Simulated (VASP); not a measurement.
# Cs2Li3Br5 (C2/m) in VASP: single point with LDA

Aim: the single point of Cs2Li3Br5 with LDA.

Program: VASP 6.6.1. These are calculated values, not measurements. Logs are shortened: lines on timing, memory, paths and dates and some standing lists are left out, and cuts for length are marked.

## Step 1: The crystal as given

The structure is monoclinic, space group C2/m (No. 12). The conventional cell has a = 15.236 Å, b = 4.203 Å, c = 9.661 Å, α = 90.00°, β = 114.95°, γ = 90.00°. Cs (site symmetry m) has 8 Br at 3.46 to 3.82 Å as nearest neighbours. Li (site symmetry m) has 4 Br at 2.43 to 2.46 Å as nearest neighbours. Li (site symmetry 2/m) is surrounded by 6 Br at 2.78 Å. Around Br (site symmetry m) lie 3 Li at 2.43 to 2.78 Å. Around Br (site symmetry m) lie 3 Li at 2.46 to 2.78 Å. Br (site symmetry 2/m) is surrounded by 2 Li at 2.43 Å.

The cell comes from a database or a generator and needn't be the stable form of this composition.

## Step 2: Single point, LDA

INCAR

```
SYSTEM = Cs2Li3Br5
PREC = Accurate
ENCUT = 520
EDIFF = 1E-6
ISMEAR = 0
SIGMA = 0.01
LREAL = .False.
LASPH = .True.
NELM = 80
ALGO = Normal
ISIF = 2
LWAVE = .False.
LCHARG = .False.
GGA = CA
NBANDS = 42
ISYM = 0
```

KPOINTS

```
Automatic mesh
0
Gamma
  3 1 1
  0.25 0.25 0.25
```

POSCAR

```
Cs2Li3Br5
1.0
    0.0000000000     -4.2032797500      0.0000000000
   -7.6178204900     -2.1016398800     -0.0135799700
   -3.5261912600     -2.1016398800     -8.7654585700
Cs Li Br
2 3 5
Direct
    0.1862889200      0.3527752800      0.2746468800
    0.8137110800      0.6472247200      0.7253531200
    0.4504438150      0.8074588100      0.2916535600
    0.5495561850      0.1925411900      0.7083464400
    0.0000000000      0.0000000000      0.0000000000
    0.5991415850      0.7430191800      0.0586976500
    0.4008584150      0.2569808200      0.9413023500
    0.1355652250      0.0314400400      0.6974295100
    0.5000000000      0.5000000000      0.5000000000
    0.8644347750      0.9685599600      0.3025704900
```

Potentials or basis: VASP PAW LDA potentials, release 64 (Cs_sv, Li_sv, Br).

Run with:

```console
$ cat potpaw_LDA.64/Cs_sv/POTCAR potpaw_LDA.64/Li_sv/POTCAR potpaw_LDA.64/Br/POTCAR > POTCAR
$ mpirun -np 1 vasp_std > vasp.out
```

OUTCAR:

```text
SYSTEM = Cs2Li3Br5
   PREC = Accurate
   ENCUT = 520
   EDIFF = 1E-6
   ISMEAR = 0
   LREAL = .False.
   LASPH = .True.
   NELM = 80
   ISIF = 2
   GGA = CA
   ISYM = 0

 ion  position               nearest neighbor table
   1  0.186  0.353  0.275-
   2  0.814  0.647  0.725-
   3  0.450  0.807  0.292-   6 2.43   9 2.43  10 2.46  10 2.46
   4  0.550  0.193  0.708-   7 2.43   9 2.43   8 2.46   8 2.46
   5  0.000  0.000  0.000-
   6  0.599  0.743  0.059-   3 2.43
   7  0.401  0.257  0.941-   4 2.43
   8  0.136  0.031  0.697-   4 2.46   4 2.46
   9  0.500  0.500  0.500-   3 2.43   4 2.43
  10  0.864  0.969  0.303-   3 2.46   3 2.46

IMPORTANT INFORMATION: All symmetrisations will be switched off!
NOSYMM: (Re-)initialisation of all symmetry stuff for point group C_1.

----------------------------------------------------------------------------------------

                                     Primitive cell

  volume of cell :     280.4672

  direct lattice vectors                    reciprocal lattice vectors
     0.000000000 -4.203279750  0.000000000     0.065580915 -0.237909456  0.030660022
    -7.617820490 -2.101639880 -0.013579970    -0.131365349  0.000000000  0.052845991
    -3.526191260 -2.101639880 -8.765458570     0.000203519  0.000000000 -0.114166035

  length of vectors
     4.203279750  7.902421377  9.679058783     0.248680121  0.141596447  0.114166216

  position of ions in fractional coordinates (direct lattice)
     0.186288920  0.352775280  0.274646880
     0.813711080  0.647224720  0.725353120
     0.450443815  0.807458810  0.291653560
     0.549556185  0.192541190  0.708346440
     0.000000000  0.000000000  0.000000000
     0.599141585  0.743019180  0.058697650
     0.400858415  0.256980820  0.941302350
     0.135565225  0.031440040  0.697429510
     0.500000000  0.500000000  0.500000000
     0.864434775  0.968559960  0.302570490

  ion indices of the primitive-cell ions
   primitive index   ion index
                 1           1
                 2           2
                 3           3
                 4           4
                 5           5
                 6           6
                 7           7
                 8           8
                 9           9
                10          10

----------------------------------------------------------------------------------------

 KPOINTS: Automatic mesh

Automatic generation of k-mesh.
 Grid dimensions read from file:
 generate k-points for:    3    1    1

 Generating k-lattice:

  Cartesian coordinates                     Fractional coordinates (reciprocal lattice)
     0.021860305 -0.079303152  0.010220007     0.333333333 -0.000000000  0.000000000
    -0.131365349  0.000000000  0.052845991     0.000000000  1.000000000  0.000000000
     0.000203519  0.000000000 -0.114166035     0.000000000  0.000000000  1.000000000

  Length of vectors
     0.082893374  0.141596447  0.114166216

  Shift w.r.t. Gamma in fractional coordinates (k-lattice)
     0.250000000  0.250000000  0.250000000

 -----------------------------------------------------------------------------
|                                                                             |
|           W    W    AA    RRRRR   N    N  II  N    N   GGGG   !!!           |
|           W    W   A  A   R    R  NN   N  II  NN   N  G    G  !!!           |
|           W    W  A    A  R    R  N N  N  II  N N  N  G       !!!           |
|           W WW W  AAAAAA  RRRRR   N  N N  II  N  N N  G  GGG   !            |
|           WW  WW  A    A  R   R   N   NN  II  N   NN  G    G                |
|           W    W  A    A  R    R  N    N  II  N    N   GGGG   !!!           |
|                                                                             |
|     Your reciprocal lattice and k-lattice belong to different lattice       |
|     classes:                                                                |
|                                                                             |
|        The reciprocal lattice is base-centered monoclinic,                  |
|        whereas your k-lattice is triclinic.                                 |
|                                                                             |
|     Results are often still useful ...                                      |
|                                                                             |
 -----------------------------------------------------------------------------

 WARNING: IBZKPT: internal override: KBLOWUP is changed to .FALSE.
      ... skipping the blow-up phase ...

 Subroutine IBZKPT returns following result:
 ===========================================

 Found      3 irreducible k-points:

 Following reciprocal coordinates:
            Coordinates               Weight
  0.083333  0.250000  0.250000      1.000000
  0.416667  0.250000  0.250000      1.000000
 -0.250000  0.250000  0.250000      1.000000
   k-points           NKPTS =      3   k-points in BZ     NKDIM =      3   number of bands    NBANDS=     42
   number of dos      NEDOS =    301   number of ions     NIONS =     10
   total plane-waves  NPLWV = 138240
   dimension x,y,z NGX =    32 NGY =   60 NGZ =   72
   dimension x,y,z NGXF=    64 NGYF=  120 NGZF=  144
   ions per type =               2   3   5
   NGX,Y,Z   is equivalent  to a cutoff of  12.66, 12.62, 12.37 a.u.
   NGXF,Y,Z  is equivalent  to a cutoff of  25.31, 25.24, 24.73 a.u.
 SYSTEM =  Cs2Li3Br5
   PREC   = accura    normal or accurate (medium, high low for compatibility)
   ISTART =      0    job   : 0-new  1-cont  2-samecut
   ICHARG =      2    charge: 1-file 2-atom 10-const
   ISPIN  =      1    spin polarized calculation?
   LNONCOLLINEAR =      F non collinear calculations
   LSORBIT =      F    spin-orbit coupling
   LASPH  =      T    aspherical Exc in radial PAW
   ENCUT  =  520.0 eV  38.22 Ry    6.18 a.u.   7.82 14.69 18.00*2*pi/ulx,y,z
   NELM   =     80;   NELMIN=  2; NELMDL= -5     # of ELM steps
   EDIFF  = 0.1E-05   stopping-criterion for ELM
   LREAL  =      F    real-space projection
   EDIFFG = 0.1E-04   stopping-criterion for IOM
   NSW    =      0    number of steps for IOM
   IBRION =     -1    ionic relax: 0-MD 1-quasi-New 2-CG
   NFREE  =      0    steps in history (QN), initial steepest desc. (CG)
   ISIF   =      2    stress and relaxation
   ISYM   =      0    0-nonsym 1-usesym 2-fastsym
   POTIM  = 0.5000    time-step for ionic-motion
   TEBEG  =    0.0;   TEEND  =   0.0 temperature during run
   PSTRESS=    0.0 pullay stress
   NELECT =      62.0000    total number of electrons
   NUPDOWN=      -1.0000    fix difference up-down
   EMIN   =  10.00;   EMAX   =-10.00  energy-range for DOS
   EFERMI =   0.00;   METHOD = LEGACY
   ISMEAR =     0;   SIGMA  =   0.01  broadening in eV -4-tet -1-fermi 0-gaus
   EFERMI_NEDOS =   21; number of points for ismear=-14 and -15
   IALGO  =     38    algorithm
   IMIX   =      4    mixing-type and parameters
     AMIX     =   0.40;   BMIX     =  1.00
     AMIX_MAG =   1.60;   BMIX_MAG =  1.00
  volume/ion in A,a.u.               =      28.05       189.27
  Fermi-wavevector in a.u.,A,eV,Ry     =   0.989870  1.870582 13.331560  0.979842
  Thomas-Fermi vector in A             =   2.121499
   LORBIT       =      0    0 simple, 1 ext, 2 COOP (PROOUT), +10 PAW based schemes
   GGA     = CA    functional components
   LHFCALC =     F    Hartree Fock is set to
   AEXX    =    0.0000 exact exchange contribution
   IVDW    =     0    specifies the selected vdW correction
   LEPSILON=     F    determine dielectric tensor
   LRPA    =     F    only Hartree local field effects (RPA)
 non-spin polarized calculation
 Gauss-broadening in eV      SIGMA  =   0.01
  energy-cutoff  :      520.00
  volume of cell :      280.47
 maximum number of plane-waves:      7553
   NGX = 15   NGY = 29   NGZ = 35

 number of electron      62.0000004 magnetization

 Free energy of the ion-electron system (eV)
  ---------------------------------------------------
  ext. energy  EPLUGINS =         0.00000000
  ---------------------------------------------------
  free energy    TOTEN  =       -35.60600358 eV

  energy without entropy =      -35.60600358  energy(sigma->0) =      -35.60600358

 E-fermi :   0.0315     XC(G=0):  -8.5366

 val. band max:       -0.1440817136   @ k =   0.0833   0.2500   0.2500
 cond. band min:       4.7697419179   @ k =   0.0833   0.2500   0.2500
 fundamental gap:      4.9138236315
 Fermi energy:         0.0315472959

 k-point     1 :       0.0833    0.2500    0.2500
  band No.  band energies     occupation
      1     -43.4225      2.00000
      2     -42.9127      2.00000
      3     -42.9126      2.00000
      4     -19.5332      2.00000
      5     -19.5214      2.00000
      6     -13.2563      2.00000
[... 34 lines left out ...]
     41       7.6036      0.00000
     42       7.6795      0.00000

 k-point     2 :       0.4167    0.2500    0.2500
  band No.  band energies     occupation
      1     -43.4223      2.00000
      2     -42.9124      2.00000
      3     -42.9124      2.00000
      4     -19.4712      2.00000
      5     -19.4665      2.00000
      6     -13.1075      2.00000
[... 34 lines left out ...]
     41       7.7354      0.00000
     42       8.1907      0.00000

 k-point     3 :      -0.2500    0.2500    0.2500
  band No.  band energies     occupation
      1     -43.4224      2.00000
      2     -42.9126      2.00000
      3     -42.9125      2.00000
      4     -19.5009      2.00000
      5     -19.4957      2.00000
      6     -13.1977      2.00000
[... 34 lines left out ...]
     41       7.5744      0.00000
     42       7.8007      0.00000

------------------------ aborting loop because EDIFF is reached ----------------------------------------

  FORCE on cell =-STRESS in cart. coord.  units (eV):
  Direction    XX          YY          ZZ          XY          YZ          ZX
  --------------------------------------------------------------------------------------
  -------------------------------------------------------------------------------------
  Total       -0.0126922      0.1654537      0.0096475     -0.0052147      0.0087986      0.1224321
  in kB       -0.0725045      0.9451589      0.0551116     -0.0297891      0.0502620      0.6993968
  external PRESSURE =       0.3092554 kB  Pullay stress =       0.0000000 kB

 VOLUME and BASIS-vectors are now :
 -----------------------------------------------------------------------------
  energy-cutoff  :      520.00
  volume of cell :      280.47
      direct lattice vectors                 reciprocal lattice vectors
     0.000000000 -4.203279750  0.000000000     0.065580915 -0.237909456  0.030660022
    -7.617820490 -2.101639880 -0.013579970    -0.131365349  0.000000000  0.052845991
    -3.526191260 -2.101639880 -8.765458570     0.000203519  0.000000000 -0.114166035

 POSITION                                       TOTAL-FORCE (eV/Angst)
 -----------------------------------------------------------------------------------
     -3.65584     -2.10164     -2.41220        -0.004980      0.001865      0.009295
     -7.48818     -6.30492     -6.36684         0.004978     -0.001861     -0.009293
     -7.17950     -4.20328     -2.56744        -0.006873      0.000622      0.002733
     -3.96451     -4.20328     -6.21160         0.006870     -0.000625     -0.002736
      0.00000      0.00000      0.00000         0.000003      0.000003      0.000004
     -5.86717     -4.20328     -0.52460        -0.009851      0.001069      0.007436
     -5.27685     -4.20328     -8.25444         0.009853     -0.001070     -0.007436
     -2.69877     -2.10164     -6.11372         0.003370      0.003162      0.008729
     -5.57201     -4.20328     -4.38952         0.000001      0.000001      0.000004
     -8.44524     -6.30492     -2.66532        -0.003371     -0.003165     -0.008734
 -----------------------------------------------------------------------------------
    total drift:                               -0.000013     -0.000003     -0.000001

  FREE ENERGIE OF THE ION-ELECTRON SYSTEM (eV)
  ---------------------------------------------------
  free  energy   TOTEN  =       -35.6060035756 eV

  energy  without entropy=      -35.6060035756  energy(sigma->0) =      -35.60600358
```

It took 26 s on 1 thread of Intel Xeon Platinum 8559C (Emerald Rapids), shared host; peak memory 0.28 GiB.

Results:

| Item | Value |
| --- | --- |
| Free energy | -35.6060 eV |
| Largest force | 0.012 eV/Å |
| Band gap on the k mesh | 4.91 eV, direct |

Forces on the atoms (eV/Å):
```
Cs  -0.005  0.002  0.009
Cs   0.005 -0.002 -0.009
Li  -0.007  0.001  0.003
Li   0.007 -0.001 -0.003
Li   0.000  0.000  0.000
Br  -0.010  0.001  0.007
Br   0.010 -0.001 -0.007
Br   0.003  0.003  0.009
Br   0.000  0.000  0.000
Br  -0.003 -0.003 -0.009
```

Caveat: the k mesh is coarse (spacing up to 0.89 Å⁻¹), so the values aren't converged; the cutoff is under 1.25 times the usual one of these potentials, so pressure, stress and relaxed cells hold a basis-set (Pulay) error; spin-orbit coupling is left out, which moves the levels of the heavy elements. A k mesh can miss the band edges.
